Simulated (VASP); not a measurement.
# Ga2O3 (C2/m) in VASP: further runs

The runs below take Ga2O3 through single point, with PBE.

Program: VASP 6.6.1. These are calculated values, not measurements. Logs are shortened: lines on timing, memory, paths and dates and some standing lists are left out, and cuts for length are marked.

### 1 The cell of the first run

It takes space group C2/m (No. 12, monoclinic). The conventional cell has a = 11.725 Å, b = 3.037 Å, c = 5.785 Å, α = 90.00°, β = 103.30°, γ = 90.00°. Ga (site symmetry m) has 4 O at 1.82 to 1.84 Å within 2.4 Å. Within 2.5 Å of Ga (site symmetry m) lie 6 O at 1.89 to 2.04 Å. O (site symmetry m) has 3 Ga at 1.82 to 1.95 Å within 2.4 Å. O (site symmetry m) has 4 Ga at 1.84 to 2.04 Å within 2.4 Å. O (site symmetry m) has 3 Ga at 1.83 to 1.89 Å within 2.4 Å.

### 2 Single point, PBE (uniaxial x strain -4.0%)

File INCAR:

```
SYSTEM = Ga2O3
PREC = Accurate
ENCUT = 520
EDIFF = 1E-6
ISMEAR = 0
SIGMA = 0.01
LREAL = .False.
LASPH = .True.
NELM = 80
ALGO = Normal
ISIF = 2
LWAVE = .False.
LCHARG = .True.
GGA = PE
LVHAR = .True.
NBANDS = 55
KPAR = 4
```

File KPOINTS:

```
regular mesh
0
Gamma
  4 4 2
  0 0 0
```

File POSCAR:

```
Ga2O3
1.0
    5.8627200000     -1.5185500000      0.0000000000
    5.8627200000      1.5185500000      0.0000000000
   -1.3305493401      0.0000000000      5.6300087380
Ga O
4 6
Direct
    0.0963248010      0.0963248010      0.8053932869
    0.9036751990      0.9036751990      0.1946067131
    0.6591308669      0.6591308669      0.3160601880
    0.3408691331      0.3408691331      0.6839398120
    0.1766039467      0.1766039467      0.1153709130
    0.8233960533      0.8233960533      0.8846290870
    0.1687792186      0.1687792186      0.5542711411
    0.8312207814      0.8312207814      0.4457288589
    0.4932228810      0.4932228810      0.2440502619
    0.5067771190      0.5067771190      0.7559497381
```

Potentials or basis: VASP PAW PBE potentials, release 64 (Ga_d, O).

The run is started by

```sh
cat potpaw_PBE.64/Ga_d/POTCAR potpaw_PBE.64/O/POTCAR > POTCAR
mpirun -np 4 vasp_std > vasp.out
```

OUTCAR:

```text
SYSTEM = Ga2O3
   PREC = Accurate
   ENCUT = 520
   EDIFF = 1E-6
   ISMEAR = 0
   LREAL = .False.
   LASPH = .True.
   NELM = 80
   ISIF = 2
   GGA = PE

 ion  position               nearest neighbor table
   1  0.096  0.096  0.805-   5 1.82  10 1.83  10 1.83   7 1.84
   2  0.904  0.904  0.195-   6 1.82   9 1.83   9 1.83   8 1.84
   3  0.659  0.659  0.316-   9 1.89   5 1.95   5 1.95   8 1.98   7 2.04   7 2.04
   4  0.341  0.341  0.684-  10 1.89   6 1.95   6 1.95   7 1.98   8 2.04   8 2.04
   5  0.177  0.177  0.115-   1 1.82   3 1.95   3 1.95
   6  0.823  0.823  0.885-   2 1.82   4 1.95   4 1.95
   7  0.169  0.169  0.554-   1 1.84   4 1.98   3 2.04   3 2.04
   8  0.831  0.831  0.446-   2 1.84   3 1.98   4 2.04   4 2.04
   9  0.493  0.493  0.244-   2 1.83   2 1.83   3 1.89
  10  0.507  0.507  0.756-   1 1.83   1 1.83   4 1.89

  LATTYP: Found a base centered monoclinic cell.
 ALAT       =    11.7254400000
 B/A-ratio  =     0.2590179985
 C/A-ratio  =     0.4933800431
 COS(beta)  =    -0.2299959860

  Lattice vectors:

 A1 = (   5.8627200000,  -1.5185500000,   0.0000000000)
 A2 = (   5.8627200000,   1.5185500000,   0.0000000000)
 A3 = (  -1.3305493401,   0.0000000000,   5.6300087380)

Analysis of symmetry for initial positions (statically):
=====================================================================
 Subroutine PRICEL returns:
 Original cell was already a primitive cell.

 Routine SETGRP: Setting up the symmetry group for a
 base centered monoclinic supercell.

 Subroutine GETGRP returns: Found  4 space group operations
 (whereof  4 operations were pure point group operations)
 out of a pool of  4 trial point group operations.

The static configuration has the point symmetry C_2h.

Analysis of symmetry for dynamics (positions and initial velocities):
=====================================================================
 Subroutine PRICEL returns:
 Original cell was already a primitive cell.

 Routine SETGRP: Setting up the symmetry group for a
 base centered monoclinic supercell.

 Subroutine GETGRP returns: Found  4 space group operations
 (whereof  4 operations were pure point group operations)
 out of a pool of  4 trial point group operations.

The dynamic configuration has the point symmetry C_2h.

 Subroutine INISYM returns: Found  4 space group operations
 (whereof  4 operations are pure point group operations),
 and found     1 'primitive' translations

----------------------------------------------------------------------------------------

                                     Primitive cell

  volume of cell :     100.2461

  direct lattice vectors                    reciprocal lattice vectors
     5.862720000 -1.518550000  0.000000000     0.085284646 -0.329261467  0.020155462
     5.862720000  1.518550000  0.000000000     0.085284646  0.329261467  0.020155462
    -1.330549340  0.000000000  5.630008738     0.000000000  0.000000000  0.177619618

  length of vectors
     6.056193516  6.056193516  5.785098092     0.340723975  0.340723975  0.177619618

  position of ions in fractional coordinates (direct lattice)
     0.096324801  0.096324801  0.805393287
     0.903675199  0.903675199  0.194606713
     0.659130867  0.659130867  0.316060188
     0.340869133  0.340869133  0.683939812
     0.176603947  0.176603947  0.115370913
     0.823396053  0.823396053  0.884629087
     0.168779219  0.168779219  0.554271141
     0.831220781  0.831220781  0.445728859
     0.493222881  0.493222881  0.244050262
     0.506777119  0.506777119  0.755949738

  ion indices of the primitive-cell ions
   primitive index   ion index
                 1           1
                 2           2
                 3           3
                 4           4
                 5           5
                 6           6
                 7           7
                 8           8
                 9           9
                10          10

----------------------------------------------------------------------------------------

 KPOINTS: regular mesh

Automatic generation of k-mesh.
 Grid dimensions read from file:
 generate k-points for:    4    4    2

 Generating k-lattice:

  Cartesian coordinates                     Fractional coordinates (reciprocal lattice)
     0.021321162 -0.082315367  0.005038866     0.250000000  0.000000000  0.000000000
     0.021321162  0.082315367  0.005038866     0.000000000  0.250000000  0.000000000
     0.000000000  0.000000000  0.088809809     0.000000000  0.000000000  0.500000000

  Length of vectors
     0.085180994  0.085180994  0.088809809

  Shift w.r.t. Gamma in fractional coordinates (k-lattice)
     0.000000000  0.000000000  0.000000000

 Subroutine IBZKPT returns following result:
 ===========================================

 Found     14 irreducible k-points:

 Following reciprocal coordinates:
            Coordinates               Weight
  0.000000  0.000000  0.000000      1.000000
  0.250000  0.000000  0.000000      4.000000
  0.500000  0.000000  0.000000      2.000000
  0.250000  0.250000  0.000000      2.000000
  0.500000  0.250000  0.000000      4.000000
 -0.250000  0.250000  0.000000      2.000000
  0.500000  0.500000  0.000000      1.000000
  0.000000  0.000000  0.500000      1.000000
  0.250000  0.000000  0.500000      4.000000
  0.500000  0.000000  0.500000      2.000000
  0.250000  0.250000  0.500000      2.000000
  0.500000  0.250000  0.500000      4.000000
 -0.250000  0.250000  0.500000      2.000000
  0.500000  0.500000  0.500000      1.000000
   k-points           NKPTS =     14   k-points in BZ     NKDIM =     14   number of bands    NBANDS=     55
   number of dos      NEDOS =    301   number of ions     NIONS =     10
   total plane-waves  NPLWV = 110592
   dimension x,y,z NGX =    48 NGY =   48 NGZ =   48
   dimension x,y,z NGXF=    96 NGYF=   96 NGZF=   96
   ions per type =               4   6
   NGX,Y,Z   is equivalent  to a cutoff of  13.18, 13.18, 13.79 a.u.
   NGXF,Y,Z  is equivalent  to a cutoff of  26.35, 26.35, 27.59 a.u.
 SYSTEM =  Ga2O3
   PREC   = accura    normal or accurate (medium, high low for compatibility)
   ISTART =      0    job   : 0-new  1-cont  2-samecut
   ICHARG =      2    charge: 1-file 2-atom 10-const
   ISPIN  =      1    spin polarized calculation?
   LNONCOLLINEAR =      F non collinear calculations
   LSORBIT =      F    spin-orbit coupling
   LASPH  =      T    aspherical Exc in radial PAW
   ENCUT  =  520.0 eV  38.22 Ry    6.18 a.u.  11.26 11.26 10.76*2*pi/ulx,y,z
   NELM   =     80;   NELMIN=  2; NELMDL= -5     # of ELM steps
   EDIFF  = 0.1E-05   stopping-criterion for ELM
   LREAL  =      F    real-space projection
   EDIFFG = 0.1E-04   stopping-criterion for IOM
   NSW    =      0    number of steps for IOM
   IBRION =     -1    ionic relax: 0-MD 1-quasi-New 2-CG
   NFREE  =      0    steps in history (QN), initial steepest desc. (CG)
   ISIF   =      2    stress and relaxation
   ISYM   =      2    0-nonsym 1-usesym 2-fastsym
   POTIM  = 0.5000    time-step for ionic-motion
   TEBEG  =    0.0;   TEEND  =   0.0 temperature during run
   PSTRESS=    0.0 pullay stress
   NELECT =      88.0000    total number of electrons
   NUPDOWN=      -1.0000    fix difference up-down
   EMIN   =  10.00;   EMAX   =-10.00  energy-range for DOS
   EFERMI =   0.00;   METHOD = LEGACY
   ISMEAR =     0;   SIGMA  =   0.01  broadening in eV -4-tet -1-fermi 0-gaus
   EFERMI_NEDOS =   21; number of points for ismear=-14 and -15
   IALGO  =     38    algorithm
   IMIX   =      4    mixing-type and parameters
     AMIX     =   0.40;   BMIX     =  1.00
     AMIX_MAG =   1.60;   BMIX_MAG =  1.00
  volume/ion in A,a.u.               =      10.02        67.65
  Fermi-wavevector in a.u.,A,eV,Ry     =   1.567521  2.962185 33.431163  2.457121
  Thomas-Fermi vector in A             =   2.669688
   LORBIT       =      0    0 simple, 1 ext, 2 COOP (PROOUT), +10 PAW based schemes
   GGA     = PE    functional components
   LHFCALC =     F    Hartree Fock is set to
   AEXX    =    0.0000 exact exchange contribution
   IVDW    =     0    specifies the selected vdW correction
   LEPSILON=     F    determine dielectric tensor
   LRPA    =     F    only Hartree local field effects (RPA)
 non-spin polarized calculation
 Gauss-broadening in eV      SIGMA  =   0.01
  energy-cutoff  :      520.00
  volume of cell :      100.25
 maximum number of plane-waves:      2717
 NGX is ok and might be reduce to    48
   NGX = 23   NGY = 23   NGZ = 21

 number of electron      87.9999991 magnetization

 Free energy of the ion-electron system (eV)
  ---------------------------------------------------
  ext. energy  EPLUGINS =         0.00000000
  ---------------------------------------------------
  free energy    TOTEN  =       -59.12961260 eV

  energy without entropy =      -59.12961260  energy(sigma->0) =      -59.12961260

 E-fermi :   4.4593     XC(G=0): -11.9021

 val. band max:        4.3302938035   @ k =   0.0000   0.0000   0.0000
 cond. band min:       6.9890574880   @ k =   0.0000   0.0000   0.0000
 fundamental gap:      2.6587636845
 Fermi energy:         4.4592619963

 k-point     1 :       0.0000    0.0000    0.0000
  band No.  band energies     occupation
      1     -14.8708      2.00000
      2     -13.5752      2.00000
      3     -13.5313      2.00000
      4     -13.3735      2.00000
      5     -12.9039      2.00000
      6     -12.8798      2.00000
[... 47 lines left out ...]
     54      16.6768      0.00000
     55      17.0332      0.00000

 k-point     2 :       0.2500    0.0000    0.0000
  band No.  band energies     occupation
      1     -14.3995      2.00000
      2     -13.4956      2.00000
      3     -13.4201      2.00000
      4     -13.2184      2.00000
      5     -12.8966      2.00000
      6     -12.8573      2.00000
[... 47 lines left out ...]
     54      15.2315      0.00000
     55      16.1192      0.00000
[... 636 lines left out ...]
     54      16.3732      0.00000
     55      16.6536      0.00000

 k-point    14 :       0.5000    0.5000    0.5000
  band No.  band energies     occupation
      1     -14.4152      2.00000
      2     -13.8922      2.00000
      3     -13.7795      2.00000
      4     -13.4106      2.00000
      5     -13.1064      2.00000
      6     -12.6849      2.00000
[... 47 lines left out ...]
     54      16.6634      0.00000
     55      17.5486      0.00000

------------------------ aborting loop because EDIFF is reached ----------------------------------------

  FORCE on cell =-STRESS in cart. coord.  units (eV):
  Direction    XX          YY          ZZ          XY          YZ          ZX
  --------------------------------------------------------------------------------------
  -------------------------------------------------------------------------------------
  Total       11.1144745      9.2806991     10.2629519      0.0000000      0.0000000     -0.6381696
  in kB      177.6364979    148.3282807    164.0270834      0.0000000      0.0000000    -10.1995120
  external PRESSURE =     163.3306207 kB  Pullay stress =       0.0000000 kB

 VOLUME and BASIS-vectors are now :
 -----------------------------------------------------------------------------
  energy-cutoff  :      520.00
  volume of cell :      100.25
      direct lattice vectors                 reciprocal lattice vectors
     5.862720000 -1.518550000  0.000000000     0.085284646 -0.329261467  0.020155462
     5.862720000  1.518550000  0.000000000     0.085284646  0.329261467  0.020155462
    -1.330549340  0.000000000  5.630008738     0.000000000  0.000000000  0.177619618

 POSITION                                       TOTAL-FORCE (eV/Angst)
 -----------------------------------------------------------------------------------
      0.05784      0.00000      4.53437         0.012638      0.000000      0.003029
     10.33706      0.00000      1.09564        -0.012638      0.000000     -0.003029
      7.30807      0.00000      1.77942        -0.015279      0.000000     -0.009015
      3.08682      0.00000      3.85059         0.015279      0.000000      0.009015
      1.91725      0.00000      0.64954         0.028483      0.000000     -0.021781
      8.47764      0.00000      4.98047        -0.028483      0.000000      0.021781
      1.24153      0.00000      3.12055        -0.018510      0.000000      0.018239
      9.15337      0.00000      2.50946         0.018510      0.000000     -0.018239
      5.45853      0.00000      1.37401         0.000287      0.000000     -0.001758
      4.93636      0.00000      4.25600        -0.000287      0.000000      0.001758
 -----------------------------------------------------------------------------------
    total drift:                               -0.000000      0.000000      0.000000

  FREE ENERGIE OF THE ION-ELECTRON SYSTEM (eV)
  ---------------------------------------------------
  free  energy   TOTEN  =       -59.1296126019 eV

  energy  without entropy=      -59.1296126019  energy(sigma->0) =      -59.12961260
```

It took 78 s on 4 MPI ranks of AMD EPYC 7R43 (Zen 3), shared host; peak memory 0.31 GiB.

What came out:

* Free energy: -59.1296 eV
* Pressure: 16.3 GPa
* Largest force: 0.036 eV/Å
* Band gap on the k mesh: 2.66 eV

Forces in eV/Å, atoms in the order of the input:
```
Ga   0.013  0.000  0.003
Ga  -0.013  0.000 -0.003
Ga  -0.015  0.000 -0.009
Ga   0.015  0.000  0.009
O    0.028  0.000 -0.022
O   -0.028  0.000  0.022
O   -0.019  0.000  0.018
O    0.019  0.000 -0.018
O    0.000  0.000 -0.002
O    0.000  0.000  0.002
```

Caveat: the k points lie up to 0.56 Å⁻¹ apart; the cell differs from its parent crystal (uniaxial x strain -4.0%).

### 3 Single point, PBE

This run uses another cell than the first one, of 10.44 Å³/atom.

File INCAR:

```
SYSTEM = Ga2O3
ALGO = Normal ; EDIFF = 1E-6
ENCUT = 520 ; GGA = PE
ISIF = 2 ; ISMEAR = 0
KPAR = 4 ; LASPH = .TRUE.
LCHARG = .FALSE. ; LREAL = .FALSE.
LWAVE = .FALSE. ; NBANDS = 55
NELM = 100 ; PREC = Accurate
SIGMA = 0.01
```

File KPOINTS:

```
k-points
0
G
  4 4 2
  0 0 0
```

File POSCAR:

```
Ga2O3
1.0
    6.1070000000     -1.5185500000      0.0000000000
    6.1070000000      1.5185500000      0.0000000000
   -1.3859888959      0.0000000000      5.6300087380
Ga O
4 6
Direct
    0.0914593687      0.0914593687      0.7957154615
    0.9085406313      0.9085406313      0.2042845385
    0.6592105673      0.6592105673      0.3132768836
    0.3407894327      0.3407894327      0.6867231164
    0.1689754798      0.1689754798      0.1089298327
    0.8310245202      0.8310245202      0.8910701673
    0.1722091171      0.1722091171      0.5602164702
    0.8277908829      0.8277908829      0.4397835298
    0.4964109738      0.4964109738      0.2536325964
    0.5035890262      0.5035890262      0.7463674036
```

Potentials or basis: VASP PAW PBE potentials, release 64 (Ga_d, O).

The run is started by

```sh
cat potpaw_PBE.64/Ga_d/POTCAR potpaw_PBE.64/O/POTCAR > POTCAR
mpirun -np 4 vasp_std > vasp.out
```

Run time: 85 s. Hardware: 4 MPI ranks of AMD EPYC 7R43 (Zen 3), shared host; peak memory 0.31 GiB.

It converged, with:

- Free energy: -59.4764 eV
- Pressure: 9.0 GPa
- Largest force: 0.033 eV/Å
- Band gap on the k mesh: 2.38 eV (least direct gap 2.39 eV)

Forces on the atoms (eV/Å):
```
Ga   0.008  0.000  0.008
Ga  -0.008  0.000 -0.008
Ga  -0.008  0.000 -0.006
Ga   0.008  0.000  0.006
O    0.018  0.000 -0.027
O   -0.018  0.000  0.027
O   -0.008  0.000  0.017
O    0.008  0.000 -0.017
O    0.004  0.000  0.003
O   -0.004  0.000 -0.003
```

Stress tensor (GPa, compression positive):
```
8.34 0.00 0.09
0.00 9.40 0.00
0.09 0.00 9.18
```

Levels at points of the mesh, in eV from the valence-band top:
```tsv
k point	band 41	band 42	band 43	band 44	band 45	band 46	band 47	band 48
(0.00, 0.00, 0.00)	-0.66	-0.48	-0.27	-0.01	2.38	5.67	6.73	6.75
(0.50, 0.00, 0.00)	-0.74	-0.70	-0.45	-0.11	5.65	6.50	7.21	7.50
(0.50, 0.50, 0.00)	-0.67	-0.65	-0.38	-0.16	4.58	4.82	5.81	6.51
(0.00, 0.00, 0.50)	-0.71	-0.63	-0.46	-0.29	4.77	4.87	6.76	7.17
(0.50, 0.00, 0.50)	-1.08	-1.04	-0.72	-0.65	6.91	6.92	7.81	7.97
(0.50, 0.50, 0.50)	-0.66	-0.55	-0.54	0.00	5.18	5.29	6.27	6.51
```

Caveat: the k points lie up to 0.56 Å⁻¹ apart. PBE gaps usually lie below the measured ones, often by a third to a half.

### 4 Single point, PBE (strain +1.0%)

File INCAR:

```
SYSTEM = Ga2O3
PREC = Accurate
ENCUT = 520
EDIFF = 1E-7
ISMEAR = 0
SIGMA = 0.01
LREAL = .False.
LASPH = .True.
NELM = 60
ALGO = Normal
ISIF = 2
LWAVE = .False.
LCHARG = .False.
GGA = PE
NBANDS = 55
KPAR = 4
```

File KPOINTS:

```
regular mesh
0
Gamma
  4 4 2
  0 0 0
```

File POSCAR:

```
Ga2O3
1.0
    6.1680700000     -1.5337355000      0.0000000000
    6.1680700000      1.5337355000      0.0000000000
   -1.3998487849      0.0000000000      5.6863088254
Ga O
4 6
Direct
    0.0907864585      0.0907864585      0.7952893005
    0.9092135415      0.9092135415      0.2047106995
    0.6587362210      0.6587362210      0.3138581315
    0.3412637790      0.3412637790      0.6861418685
    0.1656757982      0.1656757982      0.1092633933
    0.8343242018      0.8343242018      0.8907366067
    0.1730499566      0.1730499566      0.5625443198
    0.8269500434      0.8269500434      0.4374556802
    0.4959829563      0.4959829563      0.2554543303
    0.5040170437      0.5040170437      0.7445456697
```

The run is started by

```sh
cat potpaw_PBE.64/Ga_d/POTCAR potpaw_PBE.64/O/POTCAR > POTCAR
mpirun -np 4 vasp_std > vasp.out
```

Run time: 1.7 min. Hardware: 4 MPI ranks of AMD EPYC 7R43 (Zen 3), shared host; peak memory 0.3 GiB.

The run converged. Its results:

* Free energy: -59.6037 eV
* Pressure: 3.7 GPa
* Largest force: 0.027 eV/Å
* Band gap on the k mesh: 2.15 eV (least direct gap 2.17 eV)

Forces in eV/Å, atoms in the order of the input:
```
Ga   0.007  0.000  0.009
Ga  -0.007  0.000 -0.009
Ga  -0.007  0.000 -0.010
Ga   0.007  0.000  0.010
O    0.016  0.000 -0.021
O   -0.016  0.000  0.021
O   -0.002  0.000  0.016
O    0.002  0.000 -0.016
O    0.001  0.000  0.003
O   -0.001  0.000 -0.003
```

Stress tensor (GPa, compression positive):
```
3.49 0.00 0.12
0.00 3.91 0.00
0.12 0.00 3.60
```

Levels at points of the mesh, in eV from the valence-band top:
```tsv
k point	band 42	band 43	band 44	band 45	band 46	band 47
(0.00, 0.00, 0.00)	-0.46	-0.27	-0.02	2.15	5.48	6.46
(0.50, 0.00, 0.00)	-0.70	-0.46	-0.11	5.46	6.26	6.95
(0.50, 0.50, 0.00)	-0.67	-0.40	-0.15	4.34	4.57	5.70
(0.00, 0.00, 0.50)	-0.63	-0.50	-0.29	4.52	4.67	6.47
(0.50, 0.00, 0.50)	-1.01	-0.70	-0.62	6.65	6.68	7.59
(0.50, 0.50, 0.50)	-0.60	-0.56	0.00	4.92	5.09	5.99
```

Caveat: the k points lie up to 0.55 Å⁻¹ apart; the cell differs from its parent crystal (strain +1.0%).

### 5 The runs side by side

```tsv
cell	gap on the mesh (eV)	pressure (GPa)	largest force (eV/Å)
a = 6.056, b = 6.056, c = 5.785 Å, angles 102.9, 102.9, 29.0°, 10 atoms, atomic positions A	2.66	16.3	0.04
a = 6.293, b = 6.293, c = 5.798 Å, angles 103.4, 103.4, 27.9°, 10 atoms, atomic positions B	2.38	9.0	0.03
a = 6.356, b = 6.356, c = 5.856 Å, angles 103.4, 103.4, 27.9°, 10 atoms, atomic positions C	2.15	3.7	0.03
```

Alike in all rows: task single point; level PBE; potentials or basis VASP PAW PBE potentials, release 64 (Ga_d, O); no spin polarisation; k mesh 4 × 4 × 2; cutoff (eV) 520; smearing gaussian 0.01 eV.

Caveats: all runs use coarse meshes.

Absolute energies hang on the potentials; compare differences alone.
